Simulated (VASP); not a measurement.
# LuAs (Fm-3m) in VASP: further runs

LuAs is run at these levels: PBEsol; tasks: single point.

Program: VASP 6.6.1. These are calculated values, not measurements. Logs are shortened: lines on timing, memory, paths and dates and some standing lists are left out, and cuts for length are marked.

## 1. The cell of the first run

Symmetry: Fm-3m, No. 225, cubic system. Conventional cell: a = 5.376 Å, b = 5.376 Å, c = 5.376 Å, α = 90.00°, β = 90.00°, γ = 90.00°. Within 3.5 Å of Lu (site symmetry m-3m) lie 6 As at 2.69 Å. As (site symmetry m-3m) has 6 Lu at 2.69 Å within 3.5 Å.

## 2. Single point, PBEsol (volume scaled by 0.88)

Input file INCAR:

```
SYSTEM = LuAs
PREC = Accurate ; ENCUT = 520
EDIFF = 1E-6 ; ISMEAR = 0
SIGMA = 0.1 ; LREAL = .FALSE.
LASPH = .TRUE. ; NELM = 100
ALGO = Normal ; ISIF = 2
LWAVE = .FALSE. ; LCHARG = .TRUE.
GGA = PS ; LELF = .TRUE.
LVHAR = .TRUE. ; NBANDS = 22
```

Input file KPOINTS:

```
regular mesh
0
G
  12 12 12
  0 0 0
```

Input file POSCAR:

```
LuAs
1.0
    0.0000000000      2.6878290466      2.6878290466
    2.6878290466      0.0000000000      2.6878290466
    2.6878290466      2.6878290466      0.0000000000
Lu As
1 1
Direct
    0.5000000000      0.5000000000      0.5000000000
    0.0000000000      0.0000000000      0.0000000000
```

Potentials or basis: VASP PAW PBE potentials, release 64 (Lu, As).

Command:

```
cat potpaw_PBE.64/Lu/POTCAR potpaw_PBE.64/As/POTCAR > POTCAR
mpirun -np 1 vasp_std > vasp.out
```

OUTCAR:

```text
SYSTEM = LuAs
   PREC = Accurate
   ENCUT = 520
   EDIFF = 1E-6
   ISMEAR = 0
   LREAL = .FALSE.
   LASPH = .TRUE.
   NELM = 100
   ISIF = 2
   GGA = PS

 ion  position               nearest neighbor table
   1  0.500  0.500  0.500-   2 2.69   2 2.69   2 2.69   2 2.69   2 2.69   2 2.69
   2  0.000  0.000  0.000-   1 2.69   1 2.69   1 2.69   1 2.69   1 2.69   1 2.69

  LATTYP: Found a face centered cubic cell.
 ALAT       =     5.3756580932

  Lattice vectors:

 A1 = (   0.0000000000,   2.6878290466,   2.6878290466)
 A2 = (   2.6878290466,   0.0000000000,   2.6878290466)
 A3 = (   2.6878290466,   2.6878290466,   0.0000000000)

Analysis of symmetry for initial positions (statically):
=====================================================================
 Subroutine PRICEL returns:
 Original cell was already a primitive cell.

 Routine SETGRP: Setting up the symmetry group for a
 face centered cubic supercell.

 Subroutine GETGRP returns: Found 48 space group operations
 (whereof 48 operations were pure point group operations)
 out of a pool of 48 trial point group operations.

The static configuration has the point symmetry O_h .

Analysis of symmetry for dynamics (positions and initial velocities):
=====================================================================
 Subroutine PRICEL returns:
 Original cell was already a primitive cell.

 Routine SETGRP: Setting up the symmetry group for a
 face centered cubic supercell.

 Subroutine GETGRP returns: Found 48 space group operations
 (whereof 48 operations were pure point group operations)
 out of a pool of 48 trial point group operations.

The dynamic configuration has the point symmetry O_h .

 Subroutine INISYM returns: Found 48 space group operations
 (whereof 48 operations are pure point group operations),
 and found     1 'primitive' translations

----------------------------------------------------------------------------------------

                                     Primitive cell

  volume of cell :      38.8360

  direct lattice vectors                    reciprocal lattice vectors
     0.000000000  2.687829047  2.687829047    -0.186023736  0.186023736  0.186023736
     2.687829047  0.000000000  2.687829047     0.186023736 -0.186023736  0.186023736
     2.687829047  2.687829047  0.000000000     0.186023736  0.186023736 -0.186023736

  length of vectors
     3.801164291  3.801164291  3.801164291     0.322202562  0.322202562  0.322202562

  position of ions in fractional coordinates (direct lattice)
     0.500000000  0.500000000  0.500000000
     0.000000000  0.000000000  0.000000000

  ion indices of the primitive-cell ions
   primitive index   ion index
                 1           1
                 2           2

----------------------------------------------------------------------------------------

 KPOINTS: regular mesh

Automatic generation of k-mesh.
 Grid dimensions read from file:
 generate k-points for:   12   12   12

 Generating k-lattice:

  Cartesian coordinates                     Fractional coordinates (reciprocal lattice)
    -0.015501978  0.015501978  0.015501978     0.083333333  0.000000000  0.000000000
     0.015501978 -0.015501978  0.015501978     0.000000000  0.083333333  0.000000000
     0.015501978  0.015501978 -0.015501978     0.000000000  0.000000000  0.083333333

  Length of vectors
     0.026850213  0.026850213  0.026850213

  Shift w.r.t. Gamma in fractional coordinates (k-lattice)
     0.000000000  0.000000000  0.000000000

 Subroutine IBZKPT returns following result:
 ===========================================

 Found     72 irreducible k-points:

 Following reciprocal coordinates:
            Coordinates               Weight
  0.000000  0.000000  0.000000      1.000000
  0.083333  0.000000  0.000000      8.000000
  0.166667  0.000000  0.000000      8.000000
  0.250000  0.000000  0.000000      8.000000
  0.333333  0.000000  0.000000      8.000000
  0.416667  0.000000  0.000000      8.000000
[... 16 lines left out ...]
  0.500000  0.166667  0.000000     24.000000
 -0.416667  0.166667  0.000000     24.000000
 [... further k-points ...]
   k-points           NKPTS =     72   k-points in BZ     NKDIM =     72   number of bands    NBANDS=     22
   number of dos      NEDOS =    301   number of ions     NIONS =      2
   total plane-waves  NPLWV =  21952
   dimension x,y,z NGX =    28 NGY =   28 NGZ =   28
   dimension x,y,z NGXF=    56 NGYF=   56 NGZF=   56
   ions per type =               1   1
   NGX,Y,Z   is equivalent  to a cutoff of  12.25, 12.25, 12.25 a.u.
   NGXF,Y,Z  is equivalent  to a cutoff of  24.49, 24.49, 24.49 a.u.
 SYSTEM =  LuAs
   PREC   = accura    normal or accurate (medium, high low for compatibility)
   ISTART =      0    job   : 0-new  1-cont  2-samecut
   ICHARG =      2    charge: 1-file 2-atom 10-const
   ISPIN  =      1    spin polarized calculation?
   LNONCOLLINEAR =      F non collinear calculations
   LSORBIT =      F    spin-orbit coupling
   LASPH  =      T    aspherical Exc in radial PAW
   ENCUT  =  520.0 eV  38.22 Ry    6.18 a.u.   7.07  7.07  7.07*2*pi/ulx,y,z
   NELM   =    100;   NELMIN=  2; NELMDL= -5     # of ELM steps
   EDIFF  = 0.1E-05   stopping-criterion for ELM
   LREAL  =      F    real-space projection
   EDIFFG = 0.1E-04   stopping-criterion for IOM
   NSW    =      0    number of steps for IOM
   IBRION =     -1    ionic relax: 0-MD 1-quasi-New 2-CG
   NFREE  =      0    steps in history (QN), initial steepest desc. (CG)
   ISIF   =      2    stress and relaxation
   ISYM   =      2    0-nonsym 1-usesym 2-fastsym
   POTIM  = 0.5000    time-step for ionic-motion
   TEBEG  =    0.0;   TEEND  =   0.0 temperature during run
   PSTRESS=    0.0 pullay stress
   NELECT =      30.0000    total number of electrons
   NUPDOWN=      -1.0000    fix difference up-down
   EMIN   =  10.00;   EMAX   =-10.00  energy-range for DOS
   EFERMI =   0.00;   METHOD = LEGACY
   ISMEAR =     0;   SIGMA  =   0.10  broadening in eV -4-tet -1-fermi 0-gaus
   EFERMI_NEDOS =   21; number of points for ismear=-14 and -15
   IALGO  =     38    algorithm
   IMIX   =      4    mixing-type and parameters
     AMIX     =   0.40;   BMIX     =  1.00
     AMIX_MAG =   1.60;   BMIX_MAG =  1.00
  volume/ion in A,a.u.               =      19.42       131.04
  Fermi-wavevector in a.u.,A,eV,Ry     =   1.502116  2.838589 30.699558  2.256354
  Thomas-Fermi vector in A             =   2.613399
   LORBIT       =      0    0 simple, 1 ext, 2 COOP (PROOUT), +10 PAW based schemes
   GGA     = PS    functional components
   LHFCALC =     F    Hartree Fock is set to
   AEXX    =    0.0000 exact exchange contribution
   IVDW    =     0    specifies the selected vdW correction
   LEPSILON=     F    determine dielectric tensor
   LRPA    =     F    only Hartree local field effects (RPA)
 non-spin polarized calculation
 Gauss-broadening in eV      SIGMA  =   0.10
  energy-cutoff  :      520.00
  volume of cell :       38.84
 maximum number of plane-waves:      1063
   NGX = 15   NGY = 15   NGZ = 15

 number of electron      30.0000005 magnetization

 Free energy of the ion-electron system (eV)
  ---------------------------------------------------
  ext. energy  EPLUGINS =         0.00000000
  ---------------------------------------------------
  free energy    TOTEN  =       -12.75264945 eV

  energy without entropy =      -12.75107728  energy(sigma->0) =      -12.75186337

 E-fermi :   4.5278     XC(G=0): -11.7370

 val. band max:        4.4869556180   @ k =   0.5000   0.4167   0.0000
 cond. band min:       4.5467293964   @ k =   0.0833   0.0000   0.0000
 fundamental gap:      0.0597737784
 Fermi energy:         4.5278407432

 k-point     1 :       0.0000    0.0000    0.0000
  band No.  band energies     occupation
      1     -50.9096      2.00000
      2     -21.5820      2.00000
      3     -21.5820      2.00000
      4     -21.5820      2.00000
      5      -7.7114      2.00000
      6       0.1391      2.00000
[... 14 lines left out ...]
     21       9.5625      0.00000
     22      12.9119      0.00000

 k-point     2 :       0.0833    0.0000    0.0000
  band No.  band energies     occupation
      1     -50.9090      2.00000
      2     -21.6019      2.00000
      3     -21.5834      2.00000
      4     -21.5834      2.00000
      5      -7.5952      2.00000
      6       0.1318      2.00000
[... 14 lines left out ...]
     21      10.1856      0.00000
     22      13.2841      0.00000

 k-point     3 :       0.1667    0.0000    0.0000
  band No.  band energies     occupation
      1     -50.9073      2.00000
      2     -21.6554      2.00000
      3     -21.5870      2.00000
      4     -21.5870      2.00000
      5      -7.2602      2.00000
      6       0.1074      2.00000
[... 14 lines left out ...]
     21      11.5190      0.00000
     22      14.2362      0.00000

 k-point     4 :       0.2500    0.0000    0.0000
  band No.  band energies     occupation
      1     -50.9050      2.00000
      2     -21.7271      2.00000
      3     -21.5920      2.00000
      4     -21.5920      2.00000
      5      -6.7484      2.00000
      6       0.0470      2.00000
[... 14 lines left out ...]
     21      12.5414      0.00000
     22      14.9160      0.00000

 k-point     5 :       0.3333    0.0000    0.0000
  band No.  band energies     occupation
      1     -50.9027      2.00000
      2     -21.7972      2.00000
      3     -21.5970      2.00000
      4     -21.5970      2.00000
      5      -6.1376      2.00000
      6      -0.1820      2.00000
[... 417 lines left out ...]
 k-point    22 :       0.4167    0.1667    0.0000
  band No.  band energies     occupation
      1     -50.9008      2.00000
      2     -21.8008      2.00000
      3     -21.6297      2.00000
      4     -21.6234      2.00000
      5      -5.9101      2.00000
      6      -0.1531      2.00000
[... 14 lines left out ...]
     21      12.9667      0.00000
     22      15.0164      0.00000

 k-point    23 :       0.5000    0.1667    0.0000
  band No.  band energies     occupation
      1     -50.8996      2.00000
      2     -21.8315      2.00000
      3     -21.6424      2.00000
      4     -21.6202      2.00000
      5      -5.5412      2.00000
      6      -0.4914      2.00000
[... 14 lines left out ...]
     21      13.0192      0.00000
     22      15.1325      0.00000

 k-point    24 :      -0.4167    0.1667    0.0000
  band No.  band energies     occupation
      1     -50.8994      2.00000
      2     -21.8347      2.00000
      3     -21.6523      2.00000
      4     -21.6124      2.00000
      5      -5.4498      2.00000
      6      -0.6082      2.00000
[... 14 lines left out ...]
     21      12.8522      0.00000
     22      15.3249      0.00000

 [... further k-points ...]
[... 5 lines left out ...]
  --------------------------------------------------------------------------------------
  -------------------------------------------------------------------------------------
  Total        3.5818662      3.5818662      3.5818662      0.0000000      0.0000000      0.0000000
  in kB      147.7695707    147.7695707    147.7695707      0.0000000      0.0000000      0.0000000
  external PRESSURE =     147.7695707 kB  Pullay stress =       0.0000000 kB

 VOLUME and BASIS-vectors are now :
 -----------------------------------------------------------------------------
  energy-cutoff  :      520.00
  volume of cell :       38.84
      direct lattice vectors                 reciprocal lattice vectors
     0.000000000  2.687829047  2.687829047    -0.186023736  0.186023736  0.186023736
     2.687829047  0.000000000  2.687829047     0.186023736 -0.186023736  0.186023736
     2.687829047  2.687829047  0.000000000     0.186023736  0.186023736 -0.186023736

 POSITION                                       TOTAL-FORCE (eV/Angst)
 -----------------------------------------------------------------------------------
      2.68783      2.68783      2.68783         0.000000     -0.000000      0.000000
      0.00000      0.00000      0.00000        -0.000000      0.000000     -0.000000
 -----------------------------------------------------------------------------------
    total drift:                                0.000000      0.000000      0.000000

  FREE ENERGIE OF THE ION-ELECTRON SYSTEM (eV)
  ---------------------------------------------------
  free  energy   TOTEN  =       -12.7526494504 eV

  energy  without entropy=      -12.7510772843  energy(sigma->0) =      -12.75186337
```

Run time: 60 s. Hardware: 1 thread of Intel Xeon Platinum 8259CL at 2.50GHz (Skylake/Cascade Lake), shared host; peak memory 0.21 GiB.

What came out:

```yaml
Free_energy: -12.7526 eV
Pressure: 14.8 GPa
Band_gap_on_the_k_mesh: zero (band 15 reaches 5.66 eV, above the bottom of band 16 at 3.95 eV)
```

Caveat: the PAW data sets were made with another functional, which shifts forces and pressure a little; spin-orbit coupling is left out, which moves the levels of the heavy elements.

## 3. Single point, PBEsol (volume scaled by 0.91)

Input file INCAR:

```
SYSTEM = LuAs
  ALGO = Normal
  EDIFF = 1E-7
  ENCUT = 520
  GGA = PS
  ISIF = 2
  ISMEAR = 0
  LASPH = .True.
  LCHARG = .False.
  LREAL = .False.
  LWAVE = .False.
  NBANDS = 22
  NELM = 100
  PREC = Accurate
  SIGMA = 0.1
```

Input file KPOINTS:

```
k-points
0
Gamma
  12 12 12
  0 0 0
```

Input file POSCAR:

```
LuAs
1.0
    0.0000000000      2.7180319010      2.7180319010
    2.7180319010      0.0000000000      2.7180319010
    2.7180319010      2.7180319010      0.0000000000
Lu As
1 1
Direct
    0.5000000000      0.5000000000      0.5000000000
    0.0000000000      0.0000000000      0.0000000000
```

Potentials or basis: VASP PAW PBE potentials, release 64 (Lu, As).

Command:

```
cat potpaw_PBE.64/Lu/POTCAR potpaw_PBE.64/As/POTCAR > POTCAR
mpirun -np 1 vasp_std > vasp.out
```

Wall time 77 s (1 thread of Intel Xeon Platinum 8259CL at 2.50GHz (Skylake/Cascade Lake), shared host); peak memory 0.23 GiB.

The run converged. Its results:

```yaml
Free_energy: -12.8566 eV
Pressure: 10.4 GPa
Band_gap_on_the_k_mesh: zero (band 15 reaches 5.34 eV, above the bottom of band 16 at 3.68 eV)
```

Levels at points of the mesh, in eV from the Fermi level:
| k point | band 13 | band 14 | band 15 | band 16 | band 17 | band 18 |
| --- | --- | --- | --- | --- | --- | --- |
| (0.00, 0.00, 0.00) | 1.03 | 1.03 | 1.03 | 1.49 | 1.49 | 1.49 |
| (0.50, 0.00, 0.00) | -4.32 | -2.31 | -2.31 | 4.18 | 4.66 | 4.66 |
| (0.50, 0.50, 0.00) | -3.36 | -0.86 | -0.62 | -0.62 | 3.68 | 4.01 |

Caveat: the PAW data sets were made with another functional, which shifts forces and pressure a little; spin-orbit coupling is left out, which moves the levels of the heavy elements.

## 4. Single point, PBEsol (volume scaled by 0.94)

Input file INCAR:

```
SYSTEM = LuAs
ALGO = Normal
EDIFF = 1E-6
ENCUT = 520
GGA = PS
ISIF = 2
ISMEAR = 0
LASPH = .True.
LCHARG = .False.
LREAL = .False.
LWAVE = .False.
NBANDS = 22
NELM = 80
PREC = Accurate
SIGMA = 0.1
```

KPOINTS is that of step 3.

Input file POSCAR:

```
LuAs
1.0
    0.0000000000      2.7475780408      2.7475780408
    2.7475780408      0.0000000000      2.7475780408
    2.7475780408      2.7475780408      0.0000000000
Lu As
1 1
Direct
    0.5000000000      0.5000000000      0.5000000000
    0.0000000000      0.0000000000      0.0000000000
```

Command:

```
cat potpaw_PBE.64/Lu/POTCAR potpaw_PBE.64/As/POTCAR > POTCAR
mpirun -np 1 vasp_std > vasp.out
```

It took 63 s on 1 thread of Intel Xeon Platinum 8259CL at 2.50GHz (Skylake/Cascade Lake), shared host; peak memory 0.23 GiB.

It converged, with:

```
Free energy            : -12.9267 eV
Pressure               : 6.5 GPa
Band gap on the k mesh : zero (band 15 reaches 5.05 eV, above the bottom of band 16 at 3.44 eV)
```

Levels at points of the mesh, in eV from the Fermi level:
| k point | band 12 | band 13 | band 14 | band 15 | band 16 | band 17 | band 18 | band 19 |
| --- | --- | --- | --- | --- | --- | --- | --- | --- |
| (0.00, 0.00, 0.00) | -4.42 | 0.93 | 0.93 | 0.93 | 1.50 | 1.50 | 1.50 | 2.57 |
| (0.50, 0.00, 0.00) | -4.42 | -4.41 | -2.25 | -2.25 | 4.06 | 4.54 | 4.54 | 4.65 |
| (0.50, 0.50, 0.00) | -4.43 | -3.34 | -0.77 | -0.68 | -0.68 | 3.46 | 3.91 | 5.58 |

Caveat: the PAW data sets were made with another functional, which shifts forces and pressure a little; spin-orbit coupling is left out, which moves the levels of the heavy elements.

## 5. Overview

```csv
cell,gap on the mesh (eV),pressure (GPa)
"a = 3.801 Å, angles 60.0°, 2 atoms",none,14.8
"a = 3.844 Å, angles 60.0°, 2 atoms",none,10.4
"a = 3.886 Å, angles 60.0°, 2 atoms",none,6.5
```

Alike in all rows: task single point; level PBEsol; potentials or basis VASP PAW PBE potentials, release 64 (Lu, As); no spin polarisation; k mesh 12 × 12 × 12; cutoff (eV) 520; smearing gaussian 0.1 eV.

Caveats: the PAW data sets were made with another functional, which shifts forces and pressure a little; spin-orbit coupling is left out, which moves the levels of the heavy elements.

Total energies depend on the potentials used, so only differences within one code and one set of settings carry meaning.
